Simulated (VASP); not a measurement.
# Li16AsS7 (a cell with a defect) in VASP: further runs

Aim: see how the results for Li16AsS7 (a cell with a defect) move with the level of theory and the settings. Levels: PBE, RPBE. Tasks: electric field gradients.

Everything below comes from runs of VASP 6.6.1. Logs are shortened: lines on timing, memory, paths and dates and some standing lists are left out, and cuts for length are marked.

**1. The crystal as given**

The cell holds a defect, 24 atoms: a = 8.019 Å, b = 8.019 Å, c = 8.019 Å, α = 60.00°, β = 60.00°, γ = 60.00°.

**2. Electric field gradients, PBE**

Contents of INCAR:

```
SYSTEM = Li16AsS7
  PREC = Accurate
  ENCUT = 520
  EDIFF = 1E-8
  ISMEAR = -1
  SIGMA = 0.01
  LREAL = Auto
  LASPH = .TRUE.
  NELM = 60
  ALGO = Normal
  ISIF = 2
  LWAVE = .FALSE.
  LCHARG = .FALSE.
  GGA = PE
  LEFG = .TRUE.
  NELECT = 96.0
  NBANDS = 66
```

Contents of KPOINTS:

```
regular mesh
0
G
  3 3 3
  0 0 0
```

Contents of POSCAR:

```
Li16AsS7
1.0
    0.0000000000      5.6703356858      5.6703356858
    5.6703356858      0.0000000000      5.6703356858
    5.6703356858      5.6703356858      0.0000000000
Li As S
16 1 7
Direct
    0.3750000000      0.3750000000      0.3750000000
    0.3750000000      0.3750000000      0.8750000000
    0.3750000000      0.8750000000      0.3750000000
    0.3750000000      0.8750000000      0.8750000000
    0.8750000000      0.3750000000      0.3750000000
    0.8750000000      0.3750000000      0.8750000000
    0.8750000000      0.8750000000      0.3750000000
    0.8750000000      0.8750000000      0.8750000000
    0.1250000000      0.1250000000      0.1250000000
    0.1250000000      0.1250000000      0.6250000000
    0.1250000000      0.6250000000      0.1250000000
    0.1250000000      0.6250000000      0.6250000000
    0.6250000000      0.1250000000      0.1250000000
    0.6250000000      0.1250000000      0.6250000000
    0.6250000000      0.6250000000      0.1250000000
    0.6250000000      0.6250000000      0.6250000000
    0.0000000000      0.0000000000      0.0000000000
    0.0000000000      0.0000000000      0.5000000000
    0.0000000000      0.5000000000      0.0000000000
    0.0000000000      0.5000000000      0.5000000000
    0.5000000000      0.0000000000      0.0000000000
    0.5000000000      0.0000000000      0.5000000000
    0.5000000000      0.5000000000      0.0000000000
    0.5000000000      0.5000000000      0.5000000000
```

Potentials or basis: VASP PAW PBE potentials, release 64 (Li_sv, As, S).

Run with:

```
> cat potpaw_PBE.64/Li_sv/POTCAR potpaw_PBE.64/As/POTCAR potpaw_PBE.64/S/POTCAR > POTCAR
> mpirun -np 1 vasp_std > vasp.out
```

OUTCAR:

```text
SYSTEM = Li16AsS7
   PREC = Accurate
   ENCUT = 520
   EDIFF = 1E-8
   ISMEAR = -1
   LREAL = Auto
   LASPH = .TRUE.
   NELM = 60
   ISIF = 2
   GGA = PE
   NELECT = 96.0

 ion  position               nearest neighbor table
   1  0.375  0.375  0.375-  23 2.46  24 2.46  20 2.46  22 2.46
   2  0.375  0.375  0.875-  23 2.46  24 2.46  19 2.46  21 2.46
   3  0.375  0.875  0.375-  21 2.46  22 2.46  18 2.46  24 2.46
   4  0.375  0.875  0.875-  21 2.46  22 2.46  17 2.46  23 2.46
   5  0.875  0.375  0.375-  19 2.46  20 2.46  18 2.46  24 2.46
   6  0.875  0.375  0.875-  19 2.46  20 2.46  17 2.46  23 2.46
[... 8 lines left out ...]
  15  0.625  0.625  0.125-  23 2.46  24 2.46  19 2.46  21 2.46
  16  0.625  0.625  0.625-  23 2.46  24 2.46  20 2.46  22 2.46
  17  0.000  0.000  0.000-   7 2.46   8 2.46   9 2.46  10 2.46   4 2.46   6 2.46  11 2.46  13 2.46
[... 11 lines left out ...]
  23  0.500  0.500  0.000-   1 2.46   2 2.46  15 2.46  16 2.46  11 2.46  13 2.46   4 2.46   6 2.46

  24  0.500  0.500  0.500-   1 2.46   2 2.46  15 2.46  16 2.46  12 2.46  14 2.46   3 2.46   5 2.46

  LATTYP: Found a face centered cubic cell.
 ALAT       =    11.3406713716

  Lattice vectors:

 A1 = (   0.0000000000,   5.6703356858,   5.6703356858)
 A2 = (   5.6703356858,   0.0000000000,   5.6703356858)
 A3 = (   5.6703356858,   5.6703356858,   0.0000000000)

Analysis of symmetry for initial positions (statically):
=====================================================================
 Subroutine PRICEL returns:
 Original cell was already a primitive cell.

 Routine SETGRP: Setting up the symmetry group for a
 face centered cubic supercell.

 Subroutine GETGRP returns: Found 48 space group operations
 (whereof 48 operations were pure point group operations)
 out of a pool of 48 trial point group operations.

The static configuration has the point symmetry O_h .

Analysis of symmetry for dynamics (positions and initial velocities):
=====================================================================
 Subroutine PRICEL returns:
 Original cell was already a primitive cell.

[... 435 lines left out ...]
     60       8.4551      0.00000
 [bands above 60 left out]

------------------------ aborting loop because EDIFF is reached ----------------------------------------

  FORCE on cell =-STRESS in cart. coord.  units (eV):
  Direction    XX          YY          ZZ          XY          YZ          ZX
  --------------------------------------------------------------------------------------
  -------------------------------------------------------------------------------------
  Total       10.6938902     10.6938902     10.6938902     -0.0000000      0.0000000     -0.0000000
  in kB       46.9883287     46.9883287     46.9883287     -0.0000000      0.0000000     -0.0000000
  external PRESSURE =      46.9883287 kB  Pullay stress =       0.0000000 kB

 VOLUME and BASIS-vectors are now :
 -----------------------------------------------------------------------------
  energy-cutoff  :      520.00
  volume of cell :      364.63
      direct lattice vectors                 reciprocal lattice vectors
     0.000000000  5.670335686  5.670335686    -0.088178201  0.088178201  0.088178201
     5.670335686  0.000000000  5.670335686     0.088178201 -0.088178201  0.088178201
     5.670335686  5.670335686  0.000000000     0.088178201  0.088178201 -0.088178201

 POSITION                                       TOTAL-FORCE (eV/Angst)
 -----------------------------------------------------------------------------------
      4.25275      4.25275      4.25275        -0.050107     -0.050107     -0.050107
      7.08792      7.08792      4.25275         0.050107      0.050107     -0.050107
      7.08792      4.25275      7.08792         0.050107     -0.050107      0.050107
      9.92309      7.08792      7.08792         0.055446     -0.055446     -0.055446
      4.25275      7.08792      7.08792        -0.050107      0.050107      0.050107
      7.08792      9.92309      7.08792        -0.055446      0.055446     -0.055446
[... 16 lines left out ...]
      2.83517      2.83517      5.67034         0.000000      0.000000      0.000000
      5.67034      5.67034      5.67034         0.000000      0.000000      0.000000
 -----------------------------------------------------------------------------------
    total drift:                                0.000000      0.000000      0.000000

  FREE ENERGIE OF THE ION-ELECTRON SYSTEM (eV)
  ---------------------------------------------------
  free  energy   TOTEN  =       -90.3900950510 eV

  energy  without entropy=      -90.3900950510  energy(sigma->0) =      -90.39009505

 Electric field gradients (V/A^2)
---------------------------------------------------------------------
 ion       V_xx      V_yy      V_zz      V_xy      V_xz      V_yz
---------------------------------------------------------------------
   1       0.000    -0.000    -0.000     0.090     0.090     0.090
   2      -0.000    -0.000     0.000     0.090    -0.077    -0.077
   3      -0.000     0.000    -0.000    -0.077     0.090    -0.077
   4      -0.000     0.000     0.000     0.374     0.374    -0.362
   5       0.000    -0.000    -0.000    -0.077    -0.077     0.090
   6       0.000    -0.000     0.000     0.374    -0.362     0.374
[... 16 lines left out ...]
  23      -4.223    -4.223     8.445    14.027    -0.000    -0.000
  24       0.000    -0.000     0.000    -0.000    -0.000    -0.000
---------------------------------------------------------------------

 Electric field gradients after diagonalization (V/A^2)
 (convention: |V_zz| > |V_xx| > |V_yy|)
----------------------------------------------------------------------
 ion       V_xx      V_yy      V_zz     asymmetry (V_yy - V_xx)/ V_zz
----------------------------------------------------------------------
   1      -0.090    -0.090     0.179       0.000
   2      -0.090    -0.073     0.163       0.100
   3      -0.090    -0.073     0.163       0.100
   4       0.378     0.362    -0.740       0.022
   5      -0.090    -0.073     0.163       0.100
   6       0.378     0.362    -0.740       0.022
[... 16 lines left out ...]
  23       9.805     8.445   -18.250       0.075
  24       0.000     0.000    -0.001       0.000
----------------------------------------------------------------------

           NMR quadrupolar parameters

 Cq : quadrupolar parameter    Cq=e*Q*V_zz/h
 eta: asymmetry parameters     (V_yy - V_xx)/ V_zz
 Q  : nuclear electric quadrupole moment in mb (millibarn)
----------------------------------------------------------------------
 ion       Cq(MHz)       eta       Q (mb)
----------------------------------------------------------------------
   1       0.000       0.000       1.000
   2       0.000       0.100       1.000
   3       0.000       0.100       1.000
   4      -0.002       0.022       1.000
   5       0.000       0.100       1.000
   6      -0.002       0.022       1.000
[... 16 lines left out ...]
  23      -0.044       0.075       1.000
  24      -0.000       0.000       1.000
----------------------------------------------------------------------
```

OSZICAR:

```text
N       E                     dE             d eps       ncg     rms          rms(c)
DAV:   1     0.770563276422E+03    0.77056E+03   -0.39238E+04   528   0.151E+03
DAV:   2     0.385365248147E+02   -0.73203E+03   -0.67204E+03   592   0.386E+02
DAV:   3    -0.728333499597E+02   -0.11137E+03   -0.11045E+03   764   0.117E+02
[... 14 lines left out ...]
DAV:  18    -0.903900949793E+02    0.45036E-07   -0.21917E-08   560   0.505E-04    0.361E-04
DAV:  19    -0.903900950450E+02   -0.65731E-07   -0.59938E-09   432   0.297E-04    0.178E-04
DAV:  20    -0.903900950660E+02   -0.20954E-07   -0.21149E-09   432   0.207E-04    0.633E-05
DAV:  21    -0.903900950535E+02    0.12481E-07   -0.92315E-10   432   0.129E-04    0.194E-05
DAV:  22    -0.903900950510E+02    0.24884E-08   -0.57893E-10   432   0.950E-05
   1 F= -.90390095E+02 E0= -.90390095E+02  d E =-.108557E-11
```

stdout:

```text
POSCAR found type information on POSCAR LiAsS
 POSCAR found :  3 types and      24 ions
 scaLAPACK will be used
 LDA part: xc-table for (Slater+PW92), standard interpolation
 POSCAR, INCAR and KPOINTS ok, starting setup
 FFT: planning ... GRIDC
 FFT: planning ... GRID_SOFT
 FFT: planning ... GRID
 WAVECAR not read
 entering main loop
 the old and the new charge density differ
 old charge density:    95.00000 new   96.00000
    0.109E+01
ion   1

ion   2

ion   3

ion   4

ion   5

ion   6

ion   7

ion   8

ion   9

ion  10

ion  11

ion  12

ion  13

ion  14

ion  15

ion  16

ion  17

ion  18

ion  19

ion  20

ion  21

ion  22

ion  23

ion  24
```

Run time: 2.4 min. Hardware: 1 thread of Intel Xeon 6975P-C (Granite Rapids), shared host; peak memory 0.48 GiB.

Results:

- Free energy: -90.3901 eV
- Largest force: 0.096 eV/Å
- Band gap on the k mesh: 1.71 eV, direct

Forces in eV/Å, atoms in the order of the input:
```
Li  -0.050 -0.050 -0.050
Li   0.050  0.050 -0.050
Li   0.050 -0.050  0.050
Li   0.055 -0.055 -0.055
Li  -0.050  0.050  0.050
Li  -0.055  0.055 -0.055
Li  -0.055 -0.055  0.055
Li   0.055  0.055  0.055
Li  -0.055 -0.055 -0.055
Li   0.055  0.055 -0.055
Li   0.055 -0.055  0.055
Li   0.050 -0.050 -0.050
Li  -0.055  0.055  0.055
Li  -0.050  0.050 -0.050
Li  -0.050 -0.050  0.050
Li   0.050  0.050  0.050
As   0.000  0.000  0.000
S    0.000  0.000  0.000
S    0.000  0.000  0.000
S    0.000  0.000  0.000
S    0.000  0.000  0.000
S    0.000  0.000  0.000
S    0.000  0.000  0.000
S    0.000  0.000  0.000
```

Levels at points of the mesh, in eV from the valence-band top:
```tsv
k point	band 45	band 46	band 47	band 48	band 49	band 50	band 51	band 52
(0.00, 0.00, 0.00)	-1.92	0.00	0.00	0.00	1.71	1.76	1.76	2.83
```

Electric field gradients, principal values (V/Å²):
```tsv
atom	Vxx	Vyy	Vzz
1 Li	-0.090	-0.090	0.179
2 Li	-0.073	-0.090	0.163
3 Li	-0.073	-0.090	0.163
4 Li	0.362	0.378	-0.740
5 Li	-0.073	-0.090	0.163
6 Li	0.362	0.378	-0.740
7 Li	0.362	0.378	-0.740
8 Li	0.362	0.362	-0.724
9 Li	0.362	0.362	-0.724
10 Li	0.362	0.378	-0.740
11 Li	0.362	0.378	-0.740
12 Li	-0.073	-0.090	0.163
13 Li	0.362	0.378	-0.740
14 Li	-0.073	-0.090	0.163
15 Li	-0.073	-0.090	0.163
16 Li	-0.090	-0.090	0.179
17 As	0.000	0.000	0.001
18 S	8.445	9.806	-18.251
19 S	8.445	9.806	-18.251
20 S	8.445	9.805	-18.250
21 S	8.445	9.806	-18.251
22 S	8.445	9.805	-18.250
23 S	8.445	9.805	-18.250
24 S	0.000	0.000	-0.001
```

Caveat: the cell carries a net charge on a neutralising background, which shifts energy and pressure; the cell is charged against a uniform background, so pressure and absolute levels hang on convention; the cutoff is under 1.25 times the usual one of these potentials, so pressure, stress and relaxed cells hold a basis-set (Pulay) error.

**3. Electric field gradients, RPBE**

Contents of INCAR:

```
SYSTEM = Li16AsS7
  PREC = Accurate
  ENCUT = 520
  EDIFF = 1E-8
  ISMEAR = -1
  SIGMA = 0.01
  LREAL = Auto
  LASPH = .True.
  NELM = 60
  ALGO = Normal
  ISIF = 2
  LWAVE = .False.
  LCHARG = .False.
  GGA = RP
  LEFG = .True.
  NELECT = 96.0
  NBANDS = 66
```

Contents of KPOINTS:

```
regular mesh
0
Gamma
  3 3 3
  0 0 0
```

POSCAR is that of step 2.

Potentials or basis: VASP PAW PBE potentials, release 64 (Li_sv, As, S).

Run with:

```
> cat potpaw_PBE.64/Li_sv/POTCAR potpaw_PBE.64/As/POTCAR potpaw_PBE.64/S/POTCAR > POTCAR
> mpirun -np 1 vasp_std > vasp.out
```

OUTCAR:

```text
SYSTEM = Li16AsS7
   PREC = Accurate
   ENCUT = 520
   EDIFF = 1E-8
   ISMEAR = -1
   LREAL = Auto
   LASPH = .True.
   NELM = 60
   ISIF = 2
   GGA = RP
   NELECT = 96.0

 ion  position               nearest neighbor table
   1  0.375  0.375  0.375-  23 2.46  24 2.46  20 2.46  22 2.46
   2  0.375  0.375  0.875-  23 2.46  24 2.46  19 2.46  21 2.46
   3  0.375  0.875  0.375-  21 2.46  22 2.46  18 2.46  24 2.46
   4  0.375  0.875  0.875-  21 2.46  22 2.46  17 2.46  23 2.46
   5  0.875  0.375  0.375-  19 2.46  20 2.46  18 2.46  24 2.46
   6  0.875  0.375  0.875-  19 2.46  20 2.46  17 2.46  23 2.46
[... 8 lines left out ...]
  15  0.625  0.625  0.125-  23 2.46  24 2.46  19 2.46  21 2.46
  16  0.625  0.625  0.625-  23 2.46  24 2.46  20 2.46  22 2.46
[... 563 lines left out ...]
  24       0.000    -0.000    -0.000    -0.000    -0.000    -0.000
---------------------------------------------------------------------

 Electric field gradients after diagonalization (V/A^2)
 (convention: |V_zz| > |V_xx| > |V_yy|)
----------------------------------------------------------------------
 ion       V_xx      V_yy      V_zz     asymmetry (V_yy - V_xx)/ V_zz
----------------------------------------------------------------------
   1      -0.088    -0.088     0.176       0.000
   2      -0.088    -0.072     0.160       0.101
   3      -0.088    -0.072     0.160       0.101
   4       0.338     0.322    -0.660       0.024
   5      -0.088    -0.072     0.160       0.101
   6       0.338     0.322    -0.660       0.024
[... 16 lines left out ...]
  23       9.665     8.243   -17.909       0.079
  24       0.000     0.000    -0.001       0.000
----------------------------------------------------------------------

           NMR quadrupolar parameters

 Cq : quadrupolar parameter    Cq=e*Q*V_zz/h
 eta: asymmetry parameters     (V_yy - V_xx)/ V_zz
 Q  : nuclear electric quadrupole moment in mb (millibarn)
----------------------------------------------------------------------
 ion       Cq(MHz)       eta       Q (mb)
----------------------------------------------------------------------
   1       0.000       0.000       1.000
   2       0.000       0.101       1.000
   3       0.000       0.101       1.000
   4      -0.002       0.024       1.000
   5       0.000       0.101       1.000
   6      -0.002       0.024       1.000
[... 16 lines left out ...]
  23      -0.043       0.079       1.000
  24      -0.000       0.000       1.000
----------------------------------------------------------------------
```

OSZICAR:

```text
N       E                     dE             d eps       ncg     rms          rms(c)
DAV:   1     0.780323075898E+03    0.78032E+03   -0.39282E+04   528   0.151E+03
DAV:   2     0.458726032276E+02   -0.73445E+03   -0.67436E+03   592   0.387E+02
DAV:   3    -0.676505189507E+02   -0.11352E+03   -0.11260E+03   756   0.117E+02
[... 14 lines left out ...]
DAV:  18    -0.857137560165E+02    0.15353E-06   -0.69078E-08   654   0.744E-04    0.719E-04
DAV:  19    -0.857137561705E+02   -0.15394E-06   -0.91900E-09   504   0.372E-04    0.189E-04
DAV:  20    -0.857137561497E+02    0.20824E-07   -0.25282E-09   440   0.207E-04    0.137E-04
DAV:  21    -0.857137561185E+02    0.31106E-07   -0.97327E-10   432   0.123E-04    0.708E-05
DAV:  22    -0.857137561264E+02   -0.78935E-08   -0.40456E-10   432   0.845E-05
   1 F= -.85713756E+02 E0= -.85713756E+02  d E =-.121434E-13
```

It took 2.5 min on 1 thread of Intel Xeon 6975P-C (Granite Rapids), shared host; peak memory 0.48 GiB.

What came out:

```
Free energy            : -85.7138 eV
Largest force          : 0.091 eV/Å
Band gap on the k mesh : 1.83 eV, direct
```

Forces in eV/Å, atoms in the order of the input:
```
Li  -0.050 -0.050 -0.050
Li   0.050  0.050 -0.050
Li   0.050 -0.050  0.050
Li   0.052 -0.052 -0.052
Li  -0.050  0.050  0.050
Li  -0.052  0.052 -0.052
Li  -0.052 -0.052  0.052
Li   0.052  0.052  0.052
Li  -0.052 -0.052 -0.052
Li   0.052  0.052 -0.052
Li   0.052 -0.052  0.052
Li   0.050 -0.050 -0.050
Li  -0.052  0.052  0.052
Li  -0.050  0.050 -0.050
Li  -0.050 -0.050  0.050
Li   0.050  0.050  0.050
As   0.000  0.000  0.000
S    0.000  0.000  0.000
S    0.000  0.000  0.000
S    0.000  0.000  0.000
S    0.000  0.000  0.000
S    0.000  0.000  0.000
S    0.000  0.000  0.000
S    0.000  0.000  0.000
```

Electric field gradients, principal values (V/Å²):
```
 atom     Vxx     Vyy      Vzz
 1 Li  -0.088  -0.088    0.176
 2 Li  -0.072  -0.088    0.160
 3 Li  -0.072  -0.088    0.160
 4 Li   0.322   0.338   -0.660
 5 Li  -0.072  -0.088    0.160
 6 Li   0.322   0.338   -0.660
 7 Li   0.322   0.338   -0.660
 8 Li   0.322   0.322   -0.644
 9 Li   0.322   0.322   -0.644
10 Li   0.322   0.338   -0.660
11 Li   0.322   0.338   -0.660
12 Li  -0.072  -0.088    0.160
13 Li   0.322   0.338   -0.660
14 Li  -0.072  -0.088    0.160
15 Li  -0.072  -0.088    0.160
16 Li  -0.088  -0.088    0.176
17 As   0.000   0.000    0.001
 18 S   8.244   9.666  -17.910
 19 S   8.244   9.666  -17.910
 20 S   8.243   9.665  -17.909
 21 S   8.244   9.666  -17.910
 22 S   8.243   9.665  -17.909
 23 S   8.243   9.665  -17.909
 24 S   0.000   0.000   -0.001
```

Caveat: the cell carries a net charge on a neutralising background, which shifts energy and pressure; the cell is charged against a uniform background, so pressure and absolute levels hang on convention; the cutoff is under 1.25 times the usual one of these potentials, so pressure, stress and relaxed cells hold a basis-set (Pulay) error; the PAW data sets were made with another functional, which shifts forces and pressure a little. A hybrid or GW would open this gap; RPBE tends to underestimate it.
